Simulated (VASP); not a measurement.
KVF3, 5 atoms in the cell. The structure is cubic, space group Pm-3m (No. 221). The conventional cell has a = 4.182 Å, b = 4.182 Å, c = 4.182 Å, α = 90.00°, β = 90.00°, γ = 90.00°. Around K (site symmetry m-3m) lie 12 F at 2.96 Å. Around V (site symmetry m-3m) lie 6 F at 2.09 Å. F (site symmetry 4/mmm) is surrounded by 2 V at 2.09 Å. 

```yaml
Program: VASP 6.6.1
Task: single point
Functional: PBE
Potentials_or_basis: VASP PAW PBE potentials, release 64 (K_sv, V_sv, F)
Cutoff: 520 eV
k_mesh: 8 × 8 × 8
Occupations: gaussian, width 0.02 eV
Spin: collinear spin, typed start
Starting_moments: "[0.0, 2.43, 0.0, 0.0, 0.0] μB"
Dipole_correction: no
Further_INCAR_settings: ALGO = Normal; EDIFF = 1e-06; NBANDS = 34
```

Potentials or basis: VASP PAW PBE potentials, release 64 (K_sv, V_sv, F).

Command:

```bash
$ cat potpaw_PBE.64/K_sv/POTCAR potpaw_PBE.64/V_sv/POTCAR potpaw_PBE.64/F/POTCAR > POTCAR
$ mpirun -np 1 vasp_std > vasp.out
```

Hardware: 1 thread of Intel(R) Xeon(R) Platinum 8259CL CPU @ 2.50GHz (Skylake/Cascade Lake), with other jobs on the host.

Problem. How long does it take, and how much memory?

Solution. Run time: 100 s on 1 thread of Intel(R) Xeon(R) Platinum 8259CL CPU @ 2.50GHz (Skylake/Cascade Lake), on a shared host, peak memory 0.29 GiB. Counts: scf iterations 15, k points 35.
